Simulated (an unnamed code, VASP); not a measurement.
# Cross-check of B27P26 (V_P) between VASP and the unnamed code, part 2 of 2

Wanted: the spread between two codes on one cell, functional and k mesh. Of the first pair: The structure shown is the start of the unnamed-code relaxation below; VASP solves that cell, so the two are compared at the walk's first step.

VASP 6.6.1 and the unnamed code.

So far: The structure; the unnamed code: relaxation, r2SCAN; VASP: single point, r2SCAN, start cell, pair 1.

## (4) Side by side

Known differences besides the potentials themselves: VASP starts from the moments at which the unnamed code ended; VASP keeps PBE cores, the unnamed code makes them for the functional; fixed occupations in the unnamed code, narrow Gaussian smearing in VASP; the cutoff is 500 eV in the unnamed code and 460 eV in VASP (PREC = Accurate, projectors in real space). Total energies have different zeros and are not compared.

Forces on 10 of the 53 atoms, those with the largest forces and the largest differences (eV/Å; atoms numbered as in POSCAR):

```
atom         unnamed x, y, z            VASP x, y, z
  B9   0.631, -1.076, -1.504   0.640, -1.089, -1.502
 B15  -0.696, -0.019, -0.981   -0.713, 0.064, -0.977
 B17    0.019, -0.271, 1.655    0.009, -0.288, 1.657
 B18    1.811, -0.123, 0.469    1.823, -0.136, 0.486
 P30    0.995, 0.016, -0.443   1.016, -0.048, -0.438
 P34  -0.861, -0.034, -1.245  -0.871, -0.002, -1.245
 P37    -0.704, 0.168, 0.995    -0.677, 0.111, 0.961
 P40   -1.450, 0.725, -0.093   -1.440, 0.757, -0.119
 P44    -0.267, 1.499, 0.114    -0.270, 1.487, 0.114
 P49    -0.414, 1.601, 0.316    -0.422, 1.620, 0.320
```

The forces differ by 20 meV/Å r.m.s., which is 3.1 % of the r.m.s. force of 0.638 eV/Å (both taken over all components). Moments aren't recorded for both runs of this pair, so they may hold unlike magnetic states. The cell carries a charge of +2 e against a uniform background, so its pressure also hangs on how the neutralising background is counted, and in a defect's cell a gap may be the spacing between its levels.

## (5) the unnamed code: relaxation, r2SCAN

This run makes the geometry at which the two programs are then compared.

The structure compared here is the end of the unnamed-code relaxation.

This is the run of step 2 again, met here at its other cell.

## (6) VASP: single point, r2SCAN, relaxed atoms in a fixed cell, pair 2

The same cell, functional and mesh now go to VASP, with its own data sets.

INCAR

```
SYSTEM = B27P26
PREC = Accurate
ENCUT = 460
EDIFF = 1E-06
NELM = 200
ISMEAR = 0
SIGMA = 0.01
LREAL = Auto
ALGO = Normal
METAGGA = R2SCAN
LASPH = .TRUE.
NELECT = 209
NBANDS = 141
ISPIN = 2
MAGMOM = 0 0 0.01 0 0.01 0.01 0.01 0 0.06 0.01 0.01 0.01 0.01 0.01 0.05 0.01 0.06 0.09 0.01 0 0.01 0 0 0.01 0.01 0.01 0.01 0 0 0 0 -0 0 -0 0 0 0 0 -0 -0 0 0 0 0 0 0 0 0 -0 -0 0 0 0
LORBIT = 11
LWAVE = .FALSE.
LCHARG = .FALSE.
ISIF = 2
ISYM = 0
NUPDOWN = 1
GGA_COMPAT = .FALSE.
LMIXTAU = .TRUE.
```

POSCAR

```
B27P26
1.0
    0.0000000000      6.9066245700      6.9066245700
    6.9066245700      0.0000000000      6.9066245700
    6.9066245700      6.9066245700      0.0000000000
B P
27 26
Direct
    0.9985458072      0.0007742184      0.0000833596
    0.9984658010      0.0002339876      0.3325794490
    0.9984494488      0.0003915541      0.6682072538
    0.9984322873      0.3331141307      0.9997082760
    0.9989723395      0.3339495938      0.3332564409
    0.9983690497      0.3331789278      0.6682615284
    0.9984269691      0.6688336392      0.9997911454
    0.9983802740      0.6688604313      0.3325735120
    0.9583678258      0.6807360113      0.6803288238
    0.3337295297      0.9992281864      0.9988015040
    0.3339582288      0.0003754269      0.3326830562
    0.3335814215      0.9992759935      0.6677486896
    0.3339251334      0.3333155296      0.9997558021
    0.3340798607      0.3331652406      0.3325436903
    0.3464306752      0.2927690424      0.6802741571
    0.3335335292      0.6683111767      0.9987436612
    0.3464272603      0.6806791682      0.2923741505
    0.3453988889      0.6797929848      0.6793338276
    0.6656942147      0.0008163426      0.0000620226
    0.6657479165      0.0007284144      0.3329107555
    0.6647314250      0.9992186758      0.6678119811
    0.6657059305      0.3336687537      0.9999980808
    0.6656939971      0.3330526422      0.3324843023
    0.6656276742      0.3332747525      0.6681298976
    0.6646987119      0.6683250385      0.9987651294
    0.6656459034      0.6687919931      0.3326174877
    0.6645747628      0.6682831231      0.6676740365
    0.2495853502      0.2502276316      0.2500084836
    0.2480181105      0.2515013429      0.5818426720
    0.2478776962      0.2516147855      0.9184579841
    0.2479562455      0.5821517376      0.2511784053
    0.2481345541      0.5822733771      0.9180227313
    0.2478788162      0.9188625867      0.2512271381
    0.2482150583      0.9183015072      0.5820061179
    0.2487327778      0.9171632701      0.9168667804
    0.5833484270      0.2498454946      0.2495081747
    0.5846164878      0.2515328288      0.5817605279
    0.5833317613      0.2498848025      0.9169512213
    0.5846216842      0.5821871187      0.2510672909
    0.5843309158      0.5821648001      0.5818186884
    0.5829765712      0.5829706908      0.9167495819
    0.5833725148      0.9172151228      0.2495834170
    0.5830409422      0.9171077238      0.5825726429
    0.5829755861      0.9172513318      0.9168657048
    0.9161896808      0.2503077396      0.2499611125
    0.9163593441      0.2501924322      0.5832109559
    0.9157719329      0.2498821680      0.9170303676
    0.9163229380      0.5834554999      0.2499387417
    0.9173645277      0.5820789527      0.5817112059
    0.9171316991      0.5822105940      0.9185249819
    0.9158063585      0.9172941956      0.2495785784
    0.9172197456      0.9189185387      0.5817841694
    0.9158572302      0.9172692018      0.9170473176
```

KPOINTS

```
Points of the shifted mesh
8
Reciprocal
 0.2500000000  0.2500000000  0.2500000000 1
 0.2500000000  0.2500000000  0.7500000000 1
 0.2500000000  0.7500000000  0.2500000000 1
 0.2500000000  0.7500000000  0.7500000000 1
 0.7500000000  0.2500000000  0.2500000000 1
 0.7500000000  0.2500000000  0.7500000000 1
 0.7500000000  0.7500000000  0.2500000000 1
 0.7500000000  0.7500000000  0.7500000000 1
```

The projector-augmented-wave data sets are B and P (PBE family, release 64).

Started as:

```console
$ export OMP_NUM_THREADS=3
$ mpirun -np 1 vasp_std
```

Numbers of over 12 decimals in the logs are rounded to 6 here.

What it wrote:

```text
[banner, memory and clock lines left out]
running    1 mpi-ranks, on    1 nodes
[...]
Offloading initialized ...    1 GPUs detected
[...]
[... a notice as in an earlier step ...]

 LDA part: xc-table for (None), standard interpolation
 POSCAR, INCAR and KPOINTS ok, starting setup
[...]
entering main loop
       N       E                     dE             d eps       ncg     rms          rms(c)
DAV:   1     0.490934131758E+03    0.49093E+03   -0.87120E+04  4512   0.123E+03
DAV:   2    -0.446989905980E+03   -0.93792E+03   -0.88364E+03  5490   0.218E+02
DAV:   3    -0.509927234039E+03   -0.62937E+02   -0.61732E+02  5560   0.535E+01
DAV:   4    -0.511518768744E+03   -0.15915E+01   -0.15809E+01  5672   0.891E+00
DAV:   5    -0.511565294605E+03   -0.46526E-01   -0.46410E-01  5552   0.147E+00BRMIX: very serious problems
 the old and the new charge density differ
 old charge density:   211.00000 new  209.00000
    0.385E+01
DAV:   6    -0.466807903329E+03    0.44757E+02   -0.19883E+01  5208   0.980E+00    0.234E+01
DAV:   7    -0.465790756305E+03    0.10171E+01   -0.71439E+00  5544   0.542E+00    0.438E+00
DAV:   8    -0.465753907356E+03    0.36849E-01   -0.51841E-01  5456   0.195E+00    0.180E+00
DAV:   9    -0.465763013927E+03   -0.91066E-02   -0.67392E-02  5568   0.634E-01    0.106E+00
[...]
DAV:  16    -0.465768761601E+03    0.17550E-05   -0.11281E-06  3296   0.320E-03    0.772E-03
DAV:  17    -0.465768760247E+03    0.13544E-05   -0.61672E-07  3144   0.207E-03    0.196E-03
DAV:  18    -0.465768760385E+03   -0.13879E-06   -0.15063E-07  3032   0.105E-03
   1 F= -.46576876E+03 E0= -.46576876E+03  d E =-.459169E-06  mag=     1.0000
```

From OUTCAR (step 6):

```text
  FREE ENERGIE OF THE ION-ELECTRON SYSTEM (eV)
  ---------------------------------------------------
  free  energy   TOTEN  =      -465.7687603855 eV

  energy  without entropy=     -465.7687599263  energy(sigma->0) =     -465.76876016

 magnetization (x)
# of ion       s       p       d       tot
------------------------------------------
    1        0.000   0.004   0.000   0.004
    2        0.000   0.002   0.000   0.003
    3        0.001   0.006   0.000   0.007
    4        0.000   0.003   0.000   0.003
    5        0.001   0.007   0.000   0.008
    6        0.001   0.005   0.000   0.005
    7        0.001   0.005   0.000   0.006
    8        0.000   0.004   0.000   0.004
    9        0.010   0.054   0.000   0.064
   10        0.002   0.004   0.000   0.007
   11        0.001   0.007   0.000   0.008
   12        0.004   0.004   0.000   0.008
   13        0.001   0.008   0.000   0.009
[...]
--------------------------------------------------
tot          0.068   0.375   0.000   0.443

[... 1 part as in an earlier step ...]
```

The run ends at a pressure of -11.56 GPa, with forces up to 0.021 eV/Å.

## (7) Differences

What differs besides the data sets and the points named for the pairs above, as far as they apply: site moments are counted in spheres of each program's own size. Total energies have different zeros and are not compared.

Both answers:

```
                             quantity  unnamed  VASP  difference
total moment, fixed by the input (μB)    1.00  1.00        0.00
                   moment on B18 (μB)    0.09  0.10       -0.01
                    moment on B9 (μB)    0.06  0.06       -0.01
                   moment on B17 (μB)    0.06  0.06       -0.01
                   moment on B15 (μB)    0.05  0.06       -0.01
```

The largest component of a force difference here is 18 meV/Å. The cell carries a charge of +2 e against a uniform background, so its pressure also hangs on how the neutralising background is counted, and in a defect's cell a gap may be the spacing between its levels.

## (8) What came out

```yaml
r_m_s_force_difference_single_point_r2scan_start_cell_pair_1: 3.1 % of the r.m.s. force
difference_in_moment_on_b18_single_point_r2scan_relaxed_atoms_in_a_fixed_cell_pair_2: -0.015 μB
```

In words: The r.m.s. force difference is 3.1 % of the r.m.s. force (single point, r2SCAN, start cell, pair 1), at about the 3 % picked in this series as the mark of a large difference. What causes the difference of the single point, r2SCAN, start cell, pair 1 pair stays open here. How closely two codes agree says nothing of how well the functional describes the real material.

[Lines on the potential files, build, host, timing and source positions are cut from VASP's logs without a mark.]

[Logs are printed without paths, hosts, clocks, repeated set-up lines and the standing remarks that a program may print on its own settings, such as how far it seeks lower states.]

[Hosts, paths, dates, database ids (printed as entryN), source tags and the programs' standing remarks are cut or masked in the printed files.]

[VASP runs that did not converge can be left out without a line of their own.]
